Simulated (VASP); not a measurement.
# TiOs (Pm-3m) in VASP: further runs

The runs below take TiOs through single point, relaxation of cell and atoms, with PBEsol.

Program: VASP 6.6.1. These are calculated values, not measurements. Logs are shortened: lines on timing, memory, paths and dates and some standing lists are left out, and cuts for length are marked.

## 1. The cell of the first run

The structure is cubic, space group Pm-3m (No. 221). The conventional cell has a = 3.047 Å, b = 3.047 Å, c = 3.047 Å, α = 90.00°, β = 90.00°, γ = 90.00°. Within 3.5 Å of Ti (site symmetry m-3m) lie 8 Os at 2.64 Å and 6 Ti at 3.05 Å. Os (site symmetry m-3m) has 8 Ti at 2.64 Å and 6 Os at 3.05 Å within 3.5 Å.

## 2. Single point, PBEsol

Contents of INCAR:

```
SYSTEM = TiOs
  PREC = Accurate
  ENCUT = 520
  EDIFF = 1E-7
  ISMEAR = -1
  SIGMA = 0.1
  LREAL = .FALSE.
  LASPH = .TRUE.
  NELM = 100
  ALGO = Normal
  ISIF = 2
  LWAVE = .FALSE.
  LCHARG = .FALSE.
  GGA = PS
  NBANDS = 17
```

Contents of KPOINTS:

```
regular mesh
0
G
  16 16 16
  0 0 0
```

Contents of POSCAR:

```
TiOs
1.0
    3.0469144324      0.0000000000      0.0000000000
    0.0000000000      3.0469144324      0.0000000000
    0.0000000000      0.0000000000      3.0469144324
Ti Os
1 1
Direct
    0.5000000000      0.5000000000      0.5000000000
    0.0000000000      0.0000000000      0.0000000000
```

Potentials or basis: VASP PAW PBE potentials, release 64 (Ti_sv, Os).

The run is started by

```
> cat potpaw_PBE.64/Ti_sv/POTCAR potpaw_PBE.64/Os/POTCAR > POTCAR
> mpirun -np 1 vasp_std > vasp.out
```

OUTCAR:

```text
SYSTEM = TiOs
   PREC = Accurate
   ENCUT = 520
   EDIFF = 1E-7
   ISMEAR = -1
   LREAL = .FALSE.
   LASPH = .TRUE.
   NELM = 100
   ISIF = 2
   GGA = PS

 ion  position               nearest neighbor table
   1  0.500  0.500  0.500-   2 2.64   2 2.64   2 2.64   2 2.64   2 2.64   2 2.64   2 2.64   2 2.64

   2  0.000  0.000  0.000-   1 2.64   1 2.64   1 2.64   1 2.64   1 2.64   1 2.64   1 2.64   1 2.64

  LATTYP: Found a simple cubic cell.
 ALAT       =     3.0469144324

  Lattice vectors:

 A1 = (   3.0469144324,   0.0000000000,   0.0000000000)
 A2 = (   0.0000000000,   3.0469144324,   0.0000000000)
 A3 = (   0.0000000000,   0.0000000000,   3.0469144324)

Analysis of symmetry for initial positions (statically):
=====================================================================
 Subroutine PRICEL returns:
 Original cell was already a primitive cell.

 Routine SETGRP: Setting up the symmetry group for a
 simple cubic supercell.

 Subroutine GETGRP returns: Found 48 space group operations
 (whereof 48 operations were pure point group operations)
 out of a pool of 48 trial point group operations.

The static configuration has the point symmetry O_h .

Analysis of symmetry for dynamics (positions and initial velocities):
=====================================================================
 Subroutine PRICEL returns:
 Original cell was already a primitive cell.

 Routine SETGRP: Setting up the symmetry group for a
 simple cubic supercell.

 Subroutine GETGRP returns: Found 48 space group operations
 (whereof 48 operations were pure point group operations)
 out of a pool of 48 trial point group operations.

The dynamic configuration has the point symmetry O_h .

 Subroutine INISYM returns: Found 48 space group operations
 (whereof 48 operations are pure point group operations),
 and found     1 'primitive' translations

----------------------------------------------------------------------------------------

                                     Primitive cell

  volume of cell :      28.2866

  direct lattice vectors                    reciprocal lattice vectors
     3.046914432  0.000000000  0.000000000     0.328200881  0.000000000  0.000000000
     0.000000000  3.046914432  0.000000000     0.000000000  0.328200881  0.000000000
     0.000000000  0.000000000  3.046914432     0.000000000  0.000000000  0.328200881

  length of vectors
     3.046914432  3.046914432  3.046914432     0.328200881  0.328200881  0.328200881

  position of ions in fractional coordinates (direct lattice)
     0.500000000  0.500000000  0.500000000
     0.000000000  0.000000000  0.000000000

  ion indices of the primitive-cell ions
   primitive index   ion index
                 1           1
                 2           2

----------------------------------------------------------------------------------------

 KPOINTS: regular mesh

Automatic generation of k-mesh.
 Grid dimensions read from file:
 generate k-points for:   16   16   16

 Generating k-lattice:

  Cartesian coordinates                     Fractional coordinates (reciprocal lattice)
     0.020512555  0.000000000  0.000000000     0.062500000  0.000000000  0.000000000
     0.000000000  0.020512555  0.000000000     0.000000000  0.062500000  0.000000000
     0.000000000  0.000000000  0.020512555     0.000000000  0.000000000  0.062500000

  Length of vectors
     0.020512555  0.020512555  0.020512555

  Shift w.r.t. Gamma in fractional coordinates (k-lattice)
     0.000000000  0.000000000  0.000000000

 Subroutine IBZKPT returns following result:
 ===========================================

 Found    165 irreducible k-points:

 Following reciprocal coordinates:
            Coordinates               Weight
  0.000000  0.000000  0.000000      1.000000
  0.062500  0.000000  0.000000      6.000000
  0.125000  0.000000  0.000000      6.000000
  0.187500  0.000000  0.000000      6.000000
  0.250000  0.000000  0.000000      6.000000
  0.312500  0.000000  0.000000      6.000000
[... 16 lines left out ...]
  0.437500  0.125000  0.000000     24.000000
  0.500000  0.125000  0.000000     12.000000
 [... further k-points ...]
   k-points           NKPTS =    165   k-points in BZ     NKDIM =    165   number of bands    NBANDS=     17
   number of dos      NEDOS =    301   number of ions     NIONS =      2
   total plane-waves  NPLWV =  13824
   dimension x,y,z NGX =    24 NGY =   24 NGZ =   24
   dimension x,y,z NGXF=    48 NGYF=   48 NGZF=   48
   ions per type =               1   1
   NGX,Y,Z   is equivalent  to a cutoff of  13.09, 13.09, 13.09 a.u.
   NGXF,Y,Z  is equivalent  to a cutoff of  26.19, 26.19, 26.19 a.u.
 SYSTEM =  TiOs
   PREC   = accura    normal or accurate (medium, high low for compatibility)
   ISTART =      0    job   : 0-new  1-cont  2-samecut
   ICHARG =      2    charge: 1-file 2-atom 10-const
   ISPIN  =      1    spin polarized calculation?
   LNONCOLLINEAR =      F non collinear calculations
   LSORBIT =      F    spin-orbit coupling
   LASPH  =      T    aspherical Exc in radial PAW
   ENCUT  =  520.0 eV  38.22 Ry    6.18 a.u.   5.67  5.67  5.67*2*pi/ulx,y,z
   NELM   =    100;   NELMIN=  2; NELMDL= -5     # of ELM steps
   EDIFF  = 0.1E-06   stopping-criterion for ELM
   LREAL  =      F    real-space projection
   EDIFFG = 0.1E-05   stopping-criterion for IOM
   NSW    =      0    number of steps for IOM
   IBRION =     -1    ionic relax: 0-MD 1-quasi-New 2-CG
   NFREE  =      0    steps in history (QN), initial steepest desc. (CG)
   ISIF   =      2    stress and relaxation
   ISYM   =      2    0-nonsym 1-usesym 2-fastsym
   POTIM  = 0.5000    time-step for ionic-motion
   TEBEG  =    0.0;   TEEND  =   0.0 temperature during run
   PSTRESS=    0.0 pullay stress
   NELECT =      20.0000    total number of electrons
   NUPDOWN=      -1.0000    fix difference up-down
   EMIN   =  10.00;   EMAX   =-10.00  energy-range for DOS
   EFERMI =   0.00;   METHOD = LEGACY
   ISMEAR =    -1;   SIGMA  =   0.10  broadening in eV -4-tet -1-fermi 0-gaus
   EFERMI_NEDOS =   21; number of points for ismear=-14 and -15
   IALGO  =     38    algorithm
   IMIX   =      4    mixing-type and parameters
     AMIX     =   0.40;   BMIX     =  1.00
     AMIX_MAG =   1.60;   BMIX_MAG =  1.00
  volume/ion in A,a.u.               =      14.14        95.44
  Fermi-wavevector in a.u.,A,eV,Ry     =   1.458449  2.756069 28.940591  2.127073
  Thomas-Fermi vector in A             =   2.575132
   LORBIT       =      0    0 simple, 1 ext, 2 COOP (PROOUT), +10 PAW based schemes
   GGA     = PS    functional components
   LHFCALC =     F    Hartree Fock is set to
   AEXX    =    0.0000 exact exchange contribution
   IVDW    =     0    specifies the selected vdW correction
   LEPSILON=     F    determine dielectric tensor
   LRPA    =     F    only Hartree local field effects (RPA)
 non-spin polarized calculation
  energy-cutoff  :      520.00
  volume of cell :       28.29
 maximum number of plane-waves:       777
 NGX is ok and might be reduce to    24
   NGX = 11   NGY = 11   NGZ = 11

 number of electron      20.0000006 magnetization

 Free energy of the ion-electron system (eV)
  ---------------------------------------------------
  ext. energy  EPLUGINS =         0.00000000
  ---------------------------------------------------
  free energy    TOTEN  =       -22.02509442 eV

  energy without entropy =      -22.01089492  energy(sigma->0) =      -22.01799467

 E-fermi :   9.7014     XC(G=0): -13.4032

 val. band max:        9.6707190234   @ k =   0.4375   0.1250   0.0000
 cond. band min:       9.7115772742   @ k =   0.5000   0.1250   0.0625
 fundamental gap:      0.0408582508
 Fermi energy:         9.7013706237

 k-point     1 :       0.0000    0.0000    0.0000
  band No.  band energies     occupation
      1     -47.0099      2.00000
      2     -23.2488      2.00000
      3     -23.2488      2.00000
      4     -23.2488      2.00000
      5       0.9735      2.00000
      6       4.1575      2.00000
[... 9 lines left out ...]
     16      18.9180      0.00000
     17      18.9180      0.00000

 k-point     2 :       0.0625    0.0000    0.0000
  band No.  band energies     occupation
      1     -47.0087      2.00000
      2     -23.2597      2.00000
      3     -23.2486      2.00000
      4     -23.2486      2.00000
      5       1.0625      2.00000
      6       4.1996      2.00000
[... 9 lines left out ...]
     16      18.5978      0.00000
     17      19.2228      0.00000

 k-point     3 :       0.1250    0.0000    0.0000
  band No.  band energies     occupation
      1     -47.0053      2.00000
      2     -23.2909      2.00000
      3     -23.2480      2.00000
      4     -23.2480      2.00000
      5       1.3232      2.00000
      6       4.3245      2.00000
[... 9 lines left out ...]
     16      17.7754      0.00000
     17      20.0206      0.00000

 k-point     4 :       0.1875    0.0000    0.0000
  band No.  band energies     occupation
      1     -47.0002      2.00000
      2     -23.3372      2.00000
      3     -23.2472      2.00000
      4     -23.2472      2.00000
      5       1.7370      2.00000
      6       4.5273      2.00000
[... 9 lines left out ...]
     16      16.7052      0.00000
     17      21.1174      0.00000
[... 343 lines left out ...]
      1     -46.9801      2.00000
      2     -23.4819      2.00000
      3     -23.2780      2.00000
      4     -23.2404      2.00000
      5       3.6298      2.00000
      6       5.5064      2.00000
[... 9 lines left out ...]
     16      14.2383      0.00000
     17      22.8670      0.00000

 k-point    23 :       0.4375    0.1250    0.0000
  band No.  band energies     occupation
      1     -46.9769      2.00000
      2     -23.5108      2.00000
      3     -23.2767      2.00000
      4     -23.2395      2.00000
      5       4.0415      2.00000
      6       5.7341      2.00000
[... 9 lines left out ...]
     16      13.6697      0.00000
     17      23.5009      0.00000

 k-point    24 :       0.5000    0.1250    0.0000
  band No.  band energies     occupation
      1     -46.9757      2.00000
      2     -23.5209      2.00000
      3     -23.2762      2.00000
      4     -23.2391      2.00000
      5       4.2038      2.00000
      6       5.8376      2.00000
[... 9 lines left out ...]
     16      13.5044      0.00000
     17      23.7558      0.00000

 [... further k-points ...]

------------------------ aborting loop because EDIFF is reached ----------------------------------------

  FORCE on cell =-STRESS in cart. coord.  units (eV):
  Direction    XX          YY          ZZ          XY          YZ          ZX
  --------------------------------------------------------------------------------------
  -------------------------------------------------------------------------------------
  Total        0.7068946      0.7068946      0.7068946      0.0000000      0.0000000     -0.0000000
  in kB       40.0391127     40.0391127     40.0391127      0.0000000      0.0000000     -0.0000000
  external PRESSURE =      40.0391127 kB  Pullay stress =       0.0000000 kB

 VOLUME and BASIS-vectors are now :
 -----------------------------------------------------------------------------
  energy-cutoff  :      520.00
  volume of cell :       28.29
      direct lattice vectors                 reciprocal lattice vectors
     3.046914432  0.000000000  0.000000000     0.328200881  0.000000000  0.000000000
     0.000000000  3.046914432  0.000000000     0.000000000  0.328200881  0.000000000
     0.000000000  0.000000000  3.046914432     0.000000000  0.000000000  0.328200881

 POSITION                                       TOTAL-FORCE (eV/Angst)
 -----------------------------------------------------------------------------------
      1.52346      1.52346      1.52346         0.000000      0.000000      0.000000
      0.00000      0.00000      0.00000         0.000000      0.000000      0.000000
 -----------------------------------------------------------------------------------
    total drift:                                0.000000      0.000000     -0.000000

  FREE ENERGIE OF THE ION-ELECTRON SYSTEM (eV)
  ---------------------------------------------------
  free  energy   TOTEN  =       -22.0250944160 eV

  energy  without entropy=      -22.0108949180  energy(sigma->0) =      -22.01799467
```

Run time: 60 s. Hardware: 1 thread of Intel Xeon Platinum 8375C at 2.90GHz (Ice Lake), shared host; peak memory 0.21 GiB.

What came out:

```yaml
Free_energy: -22.0251 eV
Pressure: 4.0 GPa
Band_gap_on_the_k_mesh: zero (bands 10 and 11 overlap by 1.53 eV)
```

Caveat: the cell stands under pressure; the PAW data sets were made with another functional, which shifts forces and pressure a little; spin-orbit coupling is left out, which moves the levels of the heavy elements.

## 3. Single point, PBEsol

This run uses another cell than the first one, of 14.30 Å³/atom.

Contents of INCAR:

```
SYSTEM = TiOs
PREC = Accurate
ENCUT = 520
EDIFF = 1E-6
ISMEAR = -1
SIGMA = 0.1
LREAL = .False.
LASPH = .True.
NELM = 80
ALGO = Normal
ISIF = 2
LWAVE = .False.
LCHARG = .False.
GGA = PS
NBANDS = 17
```

Contents of KPOINTS:

```
regular mesh
0
Gamma
  16 16 16
  0 0 0
```

Contents of POSCAR:

```
TiOs
1.0
    3.0579763425      0.0000000000      0.0000000000
    0.0000000000      3.0579763425      0.0000000000
    0.0000000000      0.0000000000      3.0579763425
Ti Os
1 1
Direct
    0.5000000000      0.5000000000      0.5000000000
    0.0000000000      0.0000000000      0.0000000000
```

Potentials or basis: VASP PAW PBE potentials, release 64 (Ti_sv, Os).

The run is started by

```
> cat potpaw_PBE.64/Ti_sv/POTCAR potpaw_PBE.64/Os/POTCAR > POTCAR
> mpirun -np 1 vasp_std > vasp.out
```

OUTCAR:

```text
SYSTEM = TiOs
   PREC = Accurate
   ENCUT = 520
   EDIFF = 1E-6
   ISMEAR = -1
   LREAL = .False.
   LASPH = .True.
   NELM = 80
   ISIF = 2
   GGA = PS

 ion  position               nearest neighbor table
   1  0.500  0.500  0.500-   2 2.65   2 2.65   2 2.65   2 2.65   2 2.65   2 2.65   2 2.65   2 2.65

   2  0.000  0.000  0.000-   1 2.65   1 2.65   1 2.65   1 2.65   1 2.65   1 2.65   1 2.65   1 2.65

  LATTYP: Found a simple cubic cell.
 ALAT       =     3.0579763425

[... 668 lines left out ...]

------------------------ aborting loop because EDIFF is reached ----------------------------------------

  FORCE on cell =-STRESS in cart. coord.  units (eV):
  Direction    XX          YY          ZZ          XY          YZ          ZX
  --------------------------------------------------------------------------------------
  -------------------------------------------------------------------------------------
  Total        0.1610941      0.1610941      0.1610941      0.0000000      0.0000000     -0.0000000
  in kB        9.0258433      9.0258433      9.0258433      0.0000000      0.0000000     -0.0000000
  external PRESSURE =       9.0258433 kB  Pullay stress =       0.0000000 kB

 VOLUME and BASIS-vectors are now :
 -----------------------------------------------------------------------------
  energy-cutoff  :      520.00
  volume of cell :       28.60
      direct lattice vectors                 reciprocal lattice vectors
     3.057976342  0.000000000  0.000000000     0.327013648  0.000000000  0.000000000
     0.000000000  3.057976342  0.000000000     0.000000000  0.327013648  0.000000000
     0.000000000  0.000000000  3.057976342     0.000000000  0.000000000  0.327013648

 POSITION                                       TOTAL-FORCE (eV/Angst)
 -----------------------------------------------------------------------------------
      1.52899      1.52899      1.52899         0.000000      0.000000      0.000000
      0.00000      0.00000      0.00000         0.000000      0.000000      0.000000
 -----------------------------------------------------------------------------------
    total drift:                                0.000000      0.000000     -0.000000

  FREE ENERGIE OF THE ION-ELECTRON SYSTEM (eV)
  ---------------------------------------------------
  free  energy   TOTEN  =       -22.0300311911 eV

  energy  without entropy=      -22.0158375761  energy(sigma->0) =      -22.02293438
```

Run time: 50 s. Hardware: 1 thread of Intel Xeon Platinum 8375C at 2.90GHz (Ice Lake), shared host; peak memory 0.21 GiB.

What came out:

```yaml
Free_energy: -22.0300 eV
Pressure: 0.9 GPa
Band_gap_on_the_k_mesh: zero (bands 10 and 11 overlap by 1.50 eV)
```

Levels at points of the mesh, in eV from the Fermi level:
| k point | band 8 | band 9 | band 10 | band 11 | band 12 | band 13 |
| --- | --- | --- | --- | --- | --- | --- |
| (0.00, 0.00, 0.00) | -1.37 | -1.37 | -1.37 | 1.88 | 1.88 | 3.78 |
| (0.50, 0.00, 0.00) | -1.68 | -1.68 | -0.95 | -0.11 | 0.66 | 0.66 |
| (0.50, 0.50, 0.00) | -3.27 | 0.95 | 0.95 | 1.14 | 1.24 | 2.20 |
| (0.50, 0.50, 0.50) | -1.61 | -1.61 | -1.61 | 1.36 | 1.36 | 3.08 |

Caveat: the PAW data sets were made with another functional, which shifts forces and pressure a little; spin-orbit coupling is left out, which moves the levels of the heavy elements.

## 4. Single point, PBEsol

This run uses another cell than the first one, of 14.25 Å³/atom.

Contents of INCAR:

```
ALGO = Normal ; EDIFF = 1E-6
ENCUT = 520 ; GGA = PS
ISIF = 2 ; ISMEAR = -1
LASPH = True ; LCHARG = False
LREAL = False ; LWAVE = False
NBANDS = 17 ; NELM = 60
PREC = Accurate ; SIGMA = 0.1
```

Contents of KPOINTS:

```
k-points
0
Gamma
  16 16 16
```

Contents of POSCAR:

```
TiOs
1.0
    3.0543148241      0.0000000000      0.0000000000
    0.0000000000      3.0543148241      0.0000000000
    0.0000000000      0.0000000000      3.0543148241
Ti Os
1 1
Direct
    0.5000000000      0.5000000000      0.5000000000
    0.0000000000      0.0000000000      0.0000000000
```

The run is started by

```
> cat potpaw_PBE.64/Ti_sv/POTCAR potpaw_PBE.64/Os/POTCAR > POTCAR
> mpirun -np 1 vasp_std > vasp.out
```

Run time: 46 s. Hardware: 1 thread of Intel Xeon Platinum 8375C at 2.90GHz (Ice Lake), shared host; peak memory 0.21 GiB.

It converged, with:

```
Free energy            : -22.0290 eV
Pressure               : 1.9 GPa
Band gap on the k mesh : zero (bands 10 and 11 overlap by 1.51 eV)
```

Levels at points of the mesh, in eV from the Fermi level:
```tsv
k point	band 7	band 8	band 9	band 10	band 11	band 12	band 13	band 14
(0.00, 0.00, 0.00)	-5.49	-1.38	-1.38	-1.38	1.89	1.89	3.80	3.80
(0.50, 0.00, 0.00)	-3.47	-1.69	-1.69	-0.96	-0.11	0.66	0.66	2.00
(0.50, 0.50, 0.00)	-3.29	-3.29	0.96	0.96	1.15	1.25	2.20	3.01
(0.50, 0.50, 0.50)	-3.77	-1.62	-1.62	-1.62	1.37	1.37	3.09	3.09
```

Caveat: the PAW data sets were made with another functional, which shifts forces and pressure a little; spin-orbit coupling is left out, which moves the levels of the heavy elements.

(Continued in part 2 of 2.)

The gap in the log of VASP goes by the Fermi energy; the results here count the filled bands.